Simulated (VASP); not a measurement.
# Li2CoSnO4 (P2/m) in VASP: electric field gradients with r2SCAN

Aim: the electric field gradients of Li2CoSnO4 with r2SCAN.

Program: VASP 6.6.1. These are calculated values, not measurements. Logs are shortened: lines on timing, memory, paths and dates and some standing lists are left out, and cuts for length are marked.

### Step 1. The cell of the first run

It takes space group P2/m (No. 10, monoclinic). Conventional cell: a = 5.268 Å, b = 3.095 Å, c = 5.366 Å, α = 90.00°, β = 109.81°, γ = 90.00°. Sn (site symmetry 2/m) has 6 O at 2.05 to 2.12 Å within 2.7 Å. Co (site symmetry 2/m) has 6 O at 2.12 to 2.20 Å within 2.8 Å. O (site symmetry m) has 1 Sn at 2.05 Å and 2 Co at 2.12 Å and 3 Li at 2.24 to 2.30 Å within 2.7 Å. O (site symmetry m) has 2 Sn at 2.12 Å and 3 Li at 2.15 to 2.23 Å and 1 Co at 2.20 Å and 12 O at 2.89 to 3.22 Å within 3.3 Å. Li (site symmetry 2/m) has 6 O at 2.23 to 2.30 Å and 4 Co at 3.06 Å and 2 Sn at 3.06 Å and 6 Li at 3.09 to 3.10 Å within 3.1 Å. Within 2.8 Å of Li (site symmetry 2/m) lie 6 O at 2.15 to 2.24 Å.

### Step 2. Electric field gradients, r2SCAN, collinear spin, ferromagnetic start

File POSCAR:

```
Li2CoSnO4
1.0
    0.0000000000     -6.1898372800      0.0000000000
   -5.2682044300      0.0000000000      0.0000000000
    1.8185931100      0.0000000000     -5.0485793700
Sn Co O Li
2 2 8 4
Direct
    0.2500000000      0.5000000000      0.5000000000
    0.7500000000      0.5000000000      0.5000000000
    0.0000000000      0.5000000000      0.0000000000
    0.5000000000      0.5000000000      0.0000000000
    0.2500000000      0.7207517063      0.2497171015
    0.7500000000      0.7207517063      0.2497171015
    0.2500000000      0.2792482937      0.7502828985
    0.7500000000      0.2792482937      0.7502828985
    0.0000000000      0.7391208846      0.7339743536
    0.5000000000      0.7391208846      0.7339743536
    0.0000000000      0.2608791154      0.2660256464
    0.5000000000      0.2608791154      0.2660256464
    0.2500000000      0.0000000000      0.0000000000
    0.7500000000      0.0000000000      0.0000000000
    0.0000000000      0.0000000000      0.5000000000
    0.5000000000      0.0000000000      0.5000000000
```

File INCAR.step1:

```
PREC = Accurate ; ENCUT = 520
ISMEAR = -1 ; SIGMA = 0.02
LREAL = Auto ; LASPH = T
NELM = 150 ; ISPIN = 2
MAGMOM = 0 0 2.6 2.6 0 0 0 0 0 0 0 0 0 0 0 0 ; LMAXMIX = 4
NBANDS = 71 ; GGA = PE
ALGO = Normal ; EDIFF = 1E-4
LWAVE = T ; LCHARG = F
KPAR = 4
```

File INCAR.step2:

```
PREC = Accurate ; ENCUT = 520
EDIFF = 1E-8 ; ISMEAR = -1
SIGMA = 0.02 ; LREAL = Auto
LASPH = T ; NELM = 150
ALGO = Normal ; ISIF = 2
LWAVE = F ; LCHARG = F
ISPIN = 2 ; MAGMOM = 0 0 2.6 2.6 0 0 0 0 0 0 0 0 0 0 0 0
LORBIT = 11 ; LMAXMIX = 4
METAGGA = R2SCAN ; LMIXTAU = T
LEFG = T ; NBANDS = 71
ISTART = 1 ; KPAR = 4
```

File KPOINTS:

```
Automatic mesh
0
Gamma
  4 4 4
```

Potentials or basis: VASP PAW PBE potentials, release 64 (Sn_d, Co, O, Li_sv).

The run is started by

```bash
$ cat potpaw_PBE.64/Sn_d/POTCAR potpaw_PBE.64/Co/POTCAR potpaw_PBE.64/O/POTCAR potpaw_PBE.64/Li_sv/POTCAR > POTCAR
$ cp INCAR.step1 INCAR
$ mpirun -np 4 vasp_std > vasp.out
$ cp INCAR.step2 INCAR
$ mpirun -np 4 vasp_std > vasp.out
```

OUTCAR:

```text
PREC = Accurate
   ENCUT = 520
   EDIFF = 1E-8
   ISMEAR = -1
   LREAL = Auto
   LASPH = T
   NELM = 150
   ISIF = 2
   ISPIN = 2
   LORBIT = 11
   METAGGA = R2SCAN
   ISTART = 1

 ion  position               nearest neighbor table
   1  0.250  0.500  0.500-   5 2.05   7 2.05   9 2.12  10 2.12  11 2.12  12 2.12  15 3.06  16 3.06
                            15 3.06  16 3.06  13 3.06  13 3.06   2 3.09   2 3.09   4 3.10   3 3.10
   2  0.750  0.500  0.500-   6 2.05   8 2.05   9 2.12  10 2.12  11 2.12  12 2.12  15 3.06  16 3.06
                            15 3.06  16 3.06  14 3.06  14 3.06   1 3.09   1 3.09   4 3.10   3 3.10
   3  0.000  0.500  0.000-   5 2.12   6 2.12   7 2.12   8 2.12   9 2.20  11 2.20   4 3.09   4 3.09
                             1 3.10   1 3.10   2 3.10   2 3.10
   4  0.500  0.500  0.000-   5 2.12   6 2.12   7 2.12   8 2.12  10 2.20  12 2.20   3 3.09   3 3.09
                             1 3.10   1 3.10   2 3.10   2 3.10
   5  0.250  0.721  0.250-   1 2.05   3 2.12   4 2.12  15 2.24  16 2.24
   6  0.750  0.721  0.250-   2 2.05   3 2.12   4 2.12  15 2.24  16 2.24
   7  0.250  0.279  0.750-   1 2.05   3 2.12   4 2.12  15 2.24  16 2.24
   8  0.750  0.279  0.750-   2 2.05   3 2.12   4 2.12  15 2.24  16 2.24
   9  0.000  0.739  0.734-   1 2.12   2 2.12  15 2.15   3 2.20  14 2.23  13 2.23
  10  0.500  0.739  0.734-   1 2.12   2 2.12  16 2.15   4 2.20  14 2.23  13 2.23
  11  0.000  0.261  0.266-   1 2.12   2 2.12  15 2.15   3 2.20  14 2.23  13 2.23
  12  0.500  0.261  0.266-   1 2.12   2 2.12  16 2.15   4 2.20  14 2.23  13 2.23
  13  0.250  0.000  0.000-   9 2.23  10 2.23  11 2.23  12 2.23   1 3.06   1 3.06
  14  0.750  0.000  0.000-   9 2.23  10 2.23  11 2.23  12 2.23   2 3.06   2 3.06
  15  0.000  0.000  0.500-   9 2.15  11 2.15   7 2.24   8 2.24   5 2.24   6 2.24   1 3.06   2 3.06
                             1 3.06   2 3.06
  16  0.500  0.000  0.500-  10 2.15  12 2.15   7 2.24   8 2.24   5 2.24   6 2.24   1 3.06   2 3.06
                             1 3.06   2 3.06
[... 9 lines left out ...]
 A1 = (  -5.2682044300,   0.0000000000,   0.0000000000)
 A2 = (   0.0000000000,   6.1898372800,   0.0000000000)
 A3 = (   1.8185931100,   0.0000000000,  -5.0485793700)

Analysis of symmetry for initial positions (statically):
=====================================================================
 Subroutine PRICEL returns following result:

  LATTYP: Found a simple monoclinic cell.
 ALAT       =     5.2682044300
 B/A-ratio  =     0.5874712497
 C/A-ratio  =     1.0185895100
 COS(beta)  =    -0.3389016809
[... 12 lines left out ...]
 Subroutine GETGRP returns: Found  4 space group operations
 (whereof  4 operations were pure point group operations)
 out of a pool of  4 trial point group operations.

The static configuration has the point symmetry C_2h.

Analysis of symmetry for dynamics (positions and initial velocities):
=====================================================================
 Subroutine PRICEL returns following result:

  LATTYP: Found a simple monoclinic cell.
 ALAT       =     5.2682044300
 B/A-ratio  =     0.5874712497
 C/A-ratio  =     1.0185895100
 COS(beta)  =    -0.3389016809
[... 12 lines left out ...]
 Subroutine GETGRP returns: Found  4 space group operations
 (whereof  4 operations were pure point group operations)
 out of a pool of  4 trial point group operations.

The dynamic configuration has the point symmetry C_2h.

Analysis of structural, dynamic, and magnetic symmetry:
=====================================================================
 Subroutine PRICEL returns following result:

  LATTYP: Found a simple monoclinic cell.
 ALAT       =     5.2682044300
 B/A-ratio  =     0.5874712497
 C/A-ratio  =     1.0185895100
 COS(beta)  =    -0.3389016809
[... 12 lines left out ...]
 Subroutine GETGRP returns: Found  4 space group operations
 (whereof  4 operations were pure point group operations)
 out of a pool of  4 trial point group operations.

The overall configuration has the point symmetry C_2h.

 Subroutine INISYM returns: Found  4 space group operations
 (whereof  4 operations are pure point group operations),
 and found     2 'primitive' translations

----------------------------------------------------------------------------------------

                                     Primitive cell

  volume of cell :      82.3154

  direct lattice vectors                    reciprocal lattice vectors
    -5.268204430  0.000000000  0.000000000    -0.189817995  0.000000000 -0.068376007
     0.000000000  3.094918640  0.000000000     0.000000000  0.323110271  0.000000000
     1.818593110  0.000000000 -5.048579370     0.000000000  0.000000000 -0.198075523

  length of vectors
     5.268204430  3.094918640  5.366137769     0.201757650  0.323110271  0.198075523

  position of ions in fractional coordinates (direct lattice)
     0.500000000  0.500000000  0.500000000
[... 119 lines left out ...]
   LEPSILON=     F    determine dielectric tensor
   LRPA    =     F    only Hartree local field effects (RPA)
 spin polarized calculation
  energy-cutoff  :      520.00
  volume of cell :      164.63
 maximum number of plane-waves:      4457
 NGX is ok and might be reduce to    48
   NGX = 23   NGY = 19   NGZ = 19

 number of electron     106.0000040 magnetization       6.0000008

 Free energy of the ion-electron system (eV)
  ---------------------------------------------------
  ext. energy  EPLUGINS =         0.00000000
  ---------------------------------------------------
  free energy    TOTEN  =      -162.34306472 eV

  energy without entropy =     -162.34306472  energy(sigma->0) =     -162.34306472

 E-fermi :   6.3289     XC(G=0): -11.6027

 val. band max:        5.7338011762   @ k =   0.5000   0.0000   0.5000
 cond. band min:       7.0796540423   @ k =   0.0000   0.0000   0.0000
 fundamental gap:      1.3458528660
 Fermi energy:         6.3288564337

 spin component 1

 k-point     1 :       0.0000    0.0000    0.0000
  band No.  band energies     occupation
      1     -40.9840      1.00000
      2     -40.9784      1.00000
      3     -40.4591      1.00000
      4     -40.4532      1.00000
      5     -17.2773      1.00000
      6     -17.0981      1.00000
[... 1621 lines left out ...]
     64      13.6194      0.00000
     65      14.7404      0.00000

 [... further k-points ...]

 spin component 2

 k-point     1 :       0.0000    0.0000    0.0000
  band No.  band energies     occupation
      1     -40.9837      1.00000
      2     -40.9780      1.00000
      3     -40.4546      1.00000
      4     -40.4487      1.00000
      5     -17.2663      1.00000
      6     -17.0803      1.00000
[... 1621 lines left out ...]
     64      13.7341      0.00000
     65      14.9478      0.00000

 [... further k-points ...]

 [bands above 65 left out]

------------------------ aborting loop because EDIFF is reached ----------------------------------------

  FORCE on cell =-STRESS in cart. coord.  units (eV):
  Direction    XX          YY          ZZ          XY          YZ          ZX
  --------------------------------------------------------------------------------------
  -------------------------------------------------------------------------------------
  Total       -4.1407169     -5.7485112     -4.7899902      0.0000000      0.0000000     -0.1837695
  in kB      -40.2972191    -55.9441811    -46.6159104      0.0000000      0.0000000     -1.7884344
  external PRESSURE =     -47.6191035 kB  Pullay stress =       0.0000000 kB

 VOLUME and BASIS-vectors are now :
 -----------------------------------------------------------------------------
  energy-cutoff  :      520.00
  volume of cell :      164.63
      direct lattice vectors                 reciprocal lattice vectors
     0.000000000 -6.189837280  0.000000000     0.000000000 -0.161555135  0.000000000
    -5.268204430  0.000000000  0.000000000    -0.189817995  0.000000000 -0.068376007
     1.818593110  0.000000000 -5.048579370     0.000000000  0.000000000 -0.198075523

 POSITION                                       TOTAL-FORCE (eV/Angst)
 -----------------------------------------------------------------------------------
     -1.72481     -1.54746     -2.52429         0.000000      0.000000      0.000000
     -1.72481     -4.64238     -2.52429         0.000000      0.000000      0.000000
     -2.63410      0.00000      0.00000         0.000000     -0.000000      0.000000
     -2.63410     -3.09492      0.00000         0.000000     -0.000000      0.000000
     -3.34293     -1.54746     -1.26072         0.028205     -0.000000     -0.010926
     -3.34293     -4.64238     -1.26072         0.028205     -0.000000     -0.010926
[... 8 lines left out ...]
      0.90930      0.00000     -2.52429         0.000000     -0.000000      0.000000
      0.90930     -3.09492     -2.52429         0.000000     -0.000000      0.000000
 -----------------------------------------------------------------------------------
    total drift:                               -0.000000     -0.000000     -0.000000

  FREE ENERGIE OF THE ION-ELECTRON SYSTEM (eV)
  ---------------------------------------------------
  free  energy   TOTEN  =      -162.3430647181 eV

  energy  without entropy=     -162.3430647181  energy(sigma->0) =     -162.34306472

 Electric field gradients (V/A^2)
---------------------------------------------------------------------
 ion       V_xx      V_yy      V_zz      V_xy      V_xz      V_yz
---------------------------------------------------------------------
   1     -17.330    13.503     3.827     0.000    79.893    -0.000
   2     -17.330    13.503     3.827    -0.000    79.893     0.000
   3      22.770    27.401   -50.170    -0.000   104.282     0.000
   4      22.770    27.401   -50.170     0.000   104.282    -0.000
   5       8.626   -16.454     7.828    -0.000   -34.386     0.000
   6       8.626   -16.454     7.828     0.000   -34.386     0.000
[... 8 lines left out ...]
  15       0.623    -0.121    -0.502    -0.000     0.077     0.000
  16       0.623    -0.121    -0.502    -0.000     0.077    -0.000
---------------------------------------------------------------------

 Electric field gradients after diagonalization (V/A^2)
 (convention: |V_zz| > |V_xx| > |V_yy|)
----------------------------------------------------------------------
 ion       V_xx      V_yy      V_zz     asymmetry (V_yy - V_xx)/ V_zz
----------------------------------------------------------------------
   1      73.839    13.503   -87.342       0.691
   2      73.839    13.503   -87.342       0.691
   3      96.775    27.401  -124.176       0.559
   4      96.775    27.401  -124.176       0.559
   5     -26.161   -16.454    42.615       0.228
   6     -26.161   -16.454    42.615       0.228
[... 8 lines left out ...]
  15      -0.507    -0.121     0.628       0.615
  16      -0.507    -0.121     0.628       0.615
----------------------------------------------------------------------

           NMR quadrupolar parameters

 Cq : quadrupolar parameter    Cq=e*Q*V_zz/h
 eta: asymmetry parameters     (V_yy - V_xx)/ V_zz
 Q  : nuclear electric quadrupole moment in mb (millibarn)
----------------------------------------------------------------------
 ion       Cq(MHz)       eta       Q (mb)
----------------------------------------------------------------------
   1      -0.211       0.691       1.000
   2      -0.211       0.691       1.000
   3      -0.300       0.559       1.000
   4      -0.300       0.559       1.000
   5       0.103       0.228       1.000
   6       0.103       0.228       1.000
[... 8 lines left out ...]
  15       0.002       0.615       1.000
  16       0.002       0.615       1.000
----------------------------------------------------------------------

 total charge

# of ion       s       p       d       tot
------------------------------------------
    1        0.887   1.122  10.375  12.384
    2        0.887   1.122  10.375  12.384
    3        0.302   0.368   7.088   7.758
    4        0.302   0.368   7.088   7.758
    5        1.561   3.472   0.000   5.032
    6        1.561   3.472   0.000   5.032
[... 8 lines left out ...]
   15        2.009   0.014   0.000   2.023
   16        2.009   0.014   0.000   2.023
--------------------------------------------------
tot         22.906  30.857  34.927  88.690

 magnetization (x)

# of ion       s       p       d       tot
------------------------------------------
    1       -0.006  -0.002  -0.002  -0.010
    2       -0.006  -0.002  -0.002  -0.010
    3        0.019   0.014   2.632   2.666
    4        0.019   0.014   2.632   2.666
    5        0.009   0.100   0.000   0.108
    6        0.009   0.100   0.000   0.108
[... 8 lines left out ...]
   15        0.001   0.001   0.000   0.002
   16        0.001   0.001   0.000   0.002
--------------------------------------------------
tot          0.078   0.556   5.259   5.893
```

It took 9.9 min on 4 MPI ranks of Intel Xeon 6975P-C (Granite Rapids), shared host; peak memory 0.65 GiB.

Results:

```
Free energy                                           : -162.3431 eV
Largest force                                         : 0.087 eV/Å
Band gap on the k mesh                                : 1.35 eV
Net moment                                            : 6.00 μB per cell
Site moments                                          : Sn -0.01; Co +2.67; O +0.11, +0.04 (each value once); Li -0.00, +0.00 (each value once) μB
Largest electric field gradient by atom               : Sn -87.3; Co -124.2; O +42.6, -40.6 (each value once); Li +0.8, +0.6 (each value once) V/Å²
Valence electrons inside the program's atomic spheres : Sn 12.38; Co 7.76; O 5.03, 5.05 (each value once); Li 2.02
```

Forces on the atoms (eV/Å):
```
Sn   0.000  0.000  0.000
Sn   0.000  0.000  0.000
Co   0.000  0.000  0.000
Co   0.000  0.000  0.000
O    0.028  0.000 -0.011
O    0.028  0.000 -0.011
O   -0.028  0.000  0.011
O   -0.028  0.000  0.011
O    0.023  0.000  0.084
O    0.023  0.000  0.084
O   -0.023  0.000 -0.084
O   -0.023  0.000 -0.084
Li   0.000  0.000  0.000
Li   0.000  0.000  0.000
Li   0.000  0.000  0.000
Li   0.000  0.000  0.000
```

Electric field gradients, principal values (V/Å²):
| atom | least | middle | greatest (by size) |
| --- | --- | --- | --- |
| 1 Sn | 13.503 | 73.839 | -87.342 |
| 2 Sn | 13.503 | 73.839 | -87.342 |
| 3 Co | 27.401 | 96.775 | -124.176 |
| 4 Co | 27.401 | 96.775 | -124.176 |
| 5 O | -16.454 | -26.161 | 42.615 |
| 6 O | -16.454 | -26.161 | 42.615 |
| 7 O | -16.454 | -26.161 | 42.615 |
| 8 O | -16.454 | -26.161 | 42.615 |
| 9 O | 6.482 | 34.139 | -40.621 |
| 10 O | 6.482 | 34.139 | -40.621 |
| 11 O | 6.482 | 34.139 | -40.621 |
| 12 O | 6.482 | 34.139 | -40.621 |
| 13 Li | -0.322 | -0.428 | 0.751 |
| 14 Li | -0.322 | -0.428 | 0.751 |
| 15 Li | -0.121 | -0.507 | 0.628 |
| 16 Li | -0.121 | -0.507 | 0.628 |

Caveat: the cutoff is under 1.25 times the usual one of these potentials, so pressure, stress and relaxed cells hold a basis-set (Pulay) error; without QUAD_EFG the Cq values of the log hold for a quadrupole moment of 1 mb, not for the nuclei; the PAW data sets were made with another functional, which shifts forces and pressure a little; spin-orbit coupling is left out, which moves the levels of the heavy elements. A k mesh can miss the band edges.
